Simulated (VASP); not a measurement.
# Ca (Fm-3m) in VASP: notebook

Aim: see how the results for Ca move with the level of theory and the settings. Levels: PBEsol, PBE. Tasks: single point.

All numbers are computed with VASP 6.6.1; they aren't measurements. Logs are shortened: lines on timing, memory, paths and dates and some standing lists are left out, and cuts for length are marked.

**1. The cell of the first run**

The structure is cubic, space group Fm-3m (No. 225). The conventional cell has a = 5.576 Å, b = 5.576 Å, c = 5.576 Å, α = 90.00°, β = 90.00°, γ = 90.00°. Within 5.2 Å of Ca (site symmetry m-3m) lie 12 Ca at 3.94 Å.

**2. Single point, PBEsol**

Input file INCAR:

```
PREC = Accurate
ENCUT = 520
EDIFF = 1E-6
ISMEAR = -1
SIGMA = 0.08
LREAL = F
LASPH = T
NELM = 100
ALGO = Normal
ISIF = 2
LWAVE = F
LCHARG = F
GGA = PS
NBANDS = 28
```

Input file KPOINTS:

```
regular mesh
0
Gamma
  6 6 6
```

Input file POSCAR:

```
Ca
1.0
    0.0000000000      5.5760000000      0.0000000000
    0.0000000000      0.0000000000      5.5760000000
    5.5760000000      0.0000000000      0.0000000000
Ca
4
Direct
    0.0000000000      0.0000000000      0.0000000000
    0.5000000000      0.0000000000      0.5000000000
    0.0000000000      0.5000000000      0.5000000000
    0.5000000000      0.5000000000      0.0000000000
```

Potentials or basis: VASP PAW PBE potentials, release 64 (Ca_sv).

Command:

```bash
> cat potpaw_PBE.64/Ca_sv/POTCAR > POTCAR
> mpirun -np 1 vasp_std > vasp.out
```

OUTCAR:

```text
PREC = Accurate
   ENCUT = 520
   EDIFF = 1E-6
   ISMEAR = -1
   LREAL = F
   LASPH = T
   NELM = 100
   ISIF = 2
   GGA = PS

 ion  position               nearest neighbor table
   1  0.000  0.000  0.000-
   2  0.500  0.000  0.500-
   3  0.000  0.500  0.500-
   4  0.500  0.500  0.000-

  LATTYP: Found a simple cubic cell.
 ALAT       =     5.5760000000

  Lattice vectors:

 A1 = (   0.0000000000,   5.5760000000,   0.0000000000)
 A2 = (   0.0000000000,   0.0000000000,   5.5760000000)
 A3 = (   5.5760000000,   0.0000000000,   0.0000000000)

Analysis of symmetry for initial positions (statically):
=====================================================================
 Subroutine PRICEL returns following result:

  LATTYP: Found a face centered cubic cell.
 ALAT       =     5.5760000000

  Lattice vectors:

 A1 = (   0.0000000000,   2.7880000000,  -2.7880000000)
 A2 = (   2.7880000000,   2.7880000000,   0.0000000000)
 A3 = (   2.7880000000,   0.0000000000,  -2.7880000000)

   4 primitive cells build up your supercell.

 Routine SETGRP: Setting up the symmetry group for a
 simple cubic supercell.

 Subroutine GETGRP returns: Found 48 space group operations
 (whereof 48 operations were pure point group operations)
 out of a pool of 48 trial point group operations.

The static configuration has the point symmetry O_h .

Analysis of symmetry for dynamics (positions and initial velocities):
=====================================================================
 Subroutine PRICEL returns following result:

  LATTYP: Found a face centered cubic cell.
 ALAT       =     5.5760000000

  Lattice vectors:

 A1 = (   0.0000000000,   2.7880000000,  -2.7880000000)
 A2 = (   2.7880000000,   2.7880000000,   0.0000000000)
 A3 = (   2.7880000000,   0.0000000000,  -2.7880000000)

   4 primitive cells build up your supercell.

 Routine SETGRP: Setting up the symmetry group for a
 simple cubic supercell.

 Subroutine GETGRP returns: Found 48 space group operations
 (whereof 48 operations were pure point group operations)
 out of a pool of 48 trial point group operations.

The dynamic configuration has the point symmetry O_h .
[... 83 lines left out ...]
   PREC   = accura    normal or accurate (medium, high low for compatibility)
   ISTART =      0    job   : 0-new  1-cont  2-samecut
   ICHARG =      2    charge: 1-file 2-atom 10-const
   ISPIN  =      1    spin polarized calculation?
   LNONCOLLINEAR =      F non collinear calculations
   LSORBIT =      F    spin-orbit coupling
   LASPH  =      T    aspherical Exc in radial PAW
   ENCUT  =  520.0 eV  38.22 Ry    6.18 a.u.  10.37 10.37 10.37*2*pi/ulx,y,z
   NELM   =    100;   NELMIN=  2; NELMDL= -5     # of ELM steps
   EDIFF  = 0.1E-05   stopping-criterion for ELM
   LREAL  =      F    real-space projection
   EDIFFG = 0.1E-04   stopping-criterion for IOM
   NSW    =      0    number of steps for IOM
   IBRION =     -1    ionic relax: 0-MD 1-quasi-New 2-CG
   NFREE  =      0    steps in history (QN), initial steepest desc. (CG)
   ISIF   =      2    stress and relaxation
   ISYM   =      2    0-nonsym 1-usesym 2-fastsym
   POTIM  = 0.5000    time-step for ionic-motion
   TEBEG  =    0.0;   TEEND  =   0.0 temperature during run
   PSTRESS=    0.0 pullay stress
   NELECT =      40.0000    total number of electrons
   NUPDOWN=      -1.0000    fix difference up-down
   EMIN   =  10.00;   EMAX   =-10.00  energy-range for DOS
   EFERMI =   0.00;   METHOD = LEGACY
   ISMEAR =    -1;   SIGMA  =   0.08  broadening in eV -4-tet -1-fermi 0-gaus
   EFERMI_NEDOS =   21; number of points for ismear=-14 and -15
   IALGO  =     38    algorithm
   IMIX   =      4    mixing-type and parameters
     AMIX     =   0.40;   BMIX     =  1.00
     AMIX_MAG =   1.60;   BMIX_MAG =  1.00
  volume/ion in A,a.u.               =      43.34       292.49
  Fermi-wavevector in a.u.,A,eV,Ry     =   1.004089  1.897452 13.717313  1.008194
  Thomas-Fermi vector in A             =   2.136682
   LORBIT       =      0    0 simple, 1 ext, 2 COOP (PROOUT), +10 PAW based schemes
   GGA     = PS    functional components
   LHFCALC =     F    Hartree Fock is set to
   AEXX    =    0.0000 exact exchange contribution
   IVDW    =     0    specifies the selected vdW correction
   LEPSILON=     F    determine dielectric tensor
   LRPA    =     F    only Hartree local field effects (RPA)
 non-spin polarized calculation
  energy-cutoff  :      520.00
  volume of cell :      173.37
 maximum number of plane-waves:      4700
 NGX is ok and might be reduce to    42
   NGX = 21   NGY = 21   NGZ = 21

 number of electron      39.9999978 magnetization

 Free energy of the ion-electron system (eV)
  ---------------------------------------------------
  ext. energy  EPLUGINS =         0.00000000
  ---------------------------------------------------
  free energy    TOTEN  =        -8.55032268 eV

  energy without entropy =       -8.43830743  energy(sigma->0) =       -8.49431506

 E-fermi :   1.7854     XC(G=0):  -7.7258

 val. band max:        1.7428949201   @ k =   0.3333   0.3333   0.1667
 cond. band min:       1.7907457698   @ k =   0.3333   0.0000   0.0000
 fundamental gap:      0.0478508497
 Fermi energy:         1.7853956617

 k-point     1 :       0.0000    0.0000    0.0000
  band No.  band energies     occupation
      1     -40.1141      2.00000
      2     -40.0978      2.00000
      3     -40.0978      2.00000
      4     -40.0978      2.00000
      5     -21.2295      2.00000
      6     -21.2295      2.00000
[... 609 lines left out ...]
     27       3.9715      0.00000
     28       3.9715      0.00000

------------------------ aborting loop because EDIFF is reached ----------------------------------------

  FORCE on cell =-STRESS in cart. coord.  units (eV):
  Direction    XX          YY          ZZ          XY          YZ          ZX
  --------------------------------------------------------------------------------------
  -------------------------------------------------------------------------------------
  Total       -1.1173987     -1.1173987     -1.1173987      0.0000000      0.0000000     -0.0000000
  in kB      -10.3264360    -10.3264360    -10.3264360      0.0000000      0.0000000     -0.0000000
  external PRESSURE =     -10.3264360 kB  Pullay stress =       0.0000000 kB

 VOLUME and BASIS-vectors are now :
 -----------------------------------------------------------------------------
  energy-cutoff  :      520.00
  volume of cell :      173.37
      direct lattice vectors                 reciprocal lattice vectors
     0.000000000  5.576000000  0.000000000     0.000000000  0.179340029  0.000000000
     0.000000000  0.000000000  5.576000000     0.000000000  0.000000000  0.179340029
     5.576000000  0.000000000  0.000000000     0.179340029  0.000000000  0.000000000

 POSITION                                       TOTAL-FORCE (eV/Angst)
 -----------------------------------------------------------------------------------
      0.00000      0.00000      0.00000         0.000000      0.000000      0.000000
      2.78800      2.78800      0.00000         0.000000     -0.000000     -0.000000
      2.78800      0.00000      2.78800        -0.000000      0.000000     -0.000000
      0.00000      2.78800      2.78800        -0.000000     -0.000000      0.000000
 -----------------------------------------------------------------------------------
    total drift:                               -0.000000      0.000000     -0.000000

  FREE ENERGIE OF THE ION-ELECTRON SYSTEM (eV)
  ---------------------------------------------------
  free  energy   TOTEN  =        -8.5503226841 eV

  energy  without entropy=       -8.4383074306  energy(sigma->0) =       -8.49431506
```

OSZICAR:

```text
N       E                     dE             d eps       ncg     rms          rms(c)
DAV:   1     0.389282650719E+03    0.38928E+03   -0.19285E+04  1128   0.129E+03
DAV:   2     0.147016248640E+02   -0.37458E+03   -0.37031E+03  1144   0.391E+02
DAV:   3    -0.638492965508E+01   -0.21087E+02   -0.20731E+02  1844   0.701E+01
DAV:   4    -0.848375437263E+01   -0.20988E+01   -0.20886E+01  1772   0.186E+01
DAV:   5    -0.857579119121E+01   -0.92037E-01   -0.91913E-01  1652   0.342E+00    0.474E+00
DAV:   6    -0.855973715913E+01    0.16054E-01   -0.67500E-02  1508   0.183E+00    0.273E+00
DAV:   7    -0.855074886799E+01    0.89883E-02   -0.50011E-02  1268   0.214E+00    0.175E-01
DAV:   8    -0.855016793300E+01    0.58093E-03   -0.68224E-03  1752   0.453E-01    0.232E-01
DAV:   9    -0.855026325396E+01   -0.95321E-04   -0.52857E-04  1700   0.113E-01    0.134E-01
DAV:  10    -0.855034413199E+01   -0.80878E-04   -0.33542E-04  1260   0.177E-01    0.885E-02
DAV:  11    -0.855032365550E+01    0.20476E-04   -0.54290E-05  1268   0.632E-02    0.999E-03
DAV:  12    -0.855032268413E+01    0.97137E-06   -0.28633E-06  1300   0.829E-03
   1 F= -.85503227E+01 E0= -.84943151E+01  d E =-.112015E+00
```

stdout:

```text
POSCAR found type information on POSCAR Ca
 POSCAR found :  1 types and       4 ions
 scaLAPACK will be used
 -----------------------------------------------------------------------------
|                                                                             |
|                                                                             |
|     You enforced a specific xc type in the INCAR file but a different       |
|     I HOPE YOU KNOW WHAT YOU ARE DOING!                                     |
|                                                                             |
 -----------------------------------------------------------------------------

 LDA part: xc-table for (Slater+PW92), standard interpolation
 POSCAR, INCAR and KPOINTS ok, starting setup
 FFT: planning ... GRIDC
 FFT: planning ... GRID_SOFT
 FFT: planning ... GRID
 WAVECAR not read
 entering main loop
```

Wall time 87 s (1 thread of Intel Xeon Platinum 8259CL at 2.50GHz (Skylake/Cascade Lake), shared host); peak memory 0.28 GiB.

Results:

- Free energy: -8.5503 eV
- Pressure: -1.0 GPa
- Band gap on the k mesh: zero (bands 20 and 21 overlap by 0.39 eV)

Caveat: the PAW data sets were made with another functional, which shifts forces and pressure a little.

**3. Single point, PBE**

Input file INCAR:

```
SYSTEM = Ca
PREC     = Accurate       ! precision mode
ENCUT    = 520            ! plane-wave cutoff, eV
EDIFF    = 1E-6           ! SCF threshold, eV
ISMEAR   = -1             ! smearing method
SIGMA    = 0.08           ! smearing width, eV
LREAL    = Auto         
LASPH    = .True.         ! aspherical terms in the spheres
NELM     = 100            ! most SCF steps
ALGO     = Normal         ! electronic algorithm
ISIF     = 2              ! what is computed and relaxed
LWAVE    = .False.        ! write WAVECAR
LCHARG   = .False.        ! write CHGCAR
GGA      = PE             ! functional
NBANDS   = 94             ! bands
```

Input file KPOINTS:

```
Automatic mesh
0
Gamma
  4 4 4
  0 0 0
```

Input file POSCAR:

```
Ca
1.0
   -5.5760000000      5.5760000000      5.5760000000
    5.5760000000     -5.5760000000      5.5760000000
    5.5760000000      5.5760000000     -5.5760000000
Ca
16
Direct
    0.0000000000      0.2500000000      0.7500000000
    0.0000000000      0.5000000000      0.5000000000
    0.0000000000      0.7500000000      0.2500000000
    0.2500000000      0.0000000000      0.7500000000
    0.0000000000      0.0000000000      0.0000000000
    0.2500000000      0.2500000000      0.5000000000
    0.2500000000      0.5000000000      0.2500000000
    0.5000000000      0.7500000000      0.7500000000
    0.2500000000      0.7500000000      0.0000000000
    0.5000000000      0.0000000000      0.5000000000
    0.5000000000      0.2500000000      0.2500000000
    0.7500000000      0.5000000000      0.7500000000
    0.5000000000      0.5000000000      0.0000000000
    0.7500000000      0.7500000000      0.5000000000
    0.7500000000      0.0000000000      0.2500000000
    0.7500000000      0.2500000000      0.0000000000
```

Potentials or basis: VASP PAW PBE potentials, release 64 (Ca_sv).

Command:

```bash
> cat potpaw_PBE.64/Ca_sv/POTCAR > POTCAR
> mpirun -np 1 vasp_std > vasp.out
```

Run time: 16 min. Hardware: 1 thread of Intel Xeon Platinum 8259CL at 2.50GHz (Skylake/Cascade Lake), shared host; peak memory 0.88 GiB.

It converged, with:

| Quantity | Value |
| --- | --- |
| Free energy | -31.0843 eV |
| Pressure | -0.4 GPa |
| Band gap on the k mesh | zero (bands 80 and 81 overlap by 0.30 eV) |

Levels at points of the mesh, in eV from the Fermi level:
```
           k point  band 76  band 77  band 78  band 79  band 80  band 81  band 82  band 83  band 84  band 85
(0.00, 0.00, 0.00)    -1.51    -1.51    -0.43    -0.43    -0.43     0.59     0.59     0.59     0.92     0.92
(0.50, 0.00, 0.00)    -0.32    -0.32    -0.32    -0.08    -0.08    -0.08    -0.08     0.04     0.04     0.41
(0.50, 0.50, 0.50)    -0.18    -0.18    -0.18     0.22     0.22     0.22     0.22     0.22     0.22     0.68
```

The gap in the log of VASP goes by the Fermi energy; the results here count the filled bands.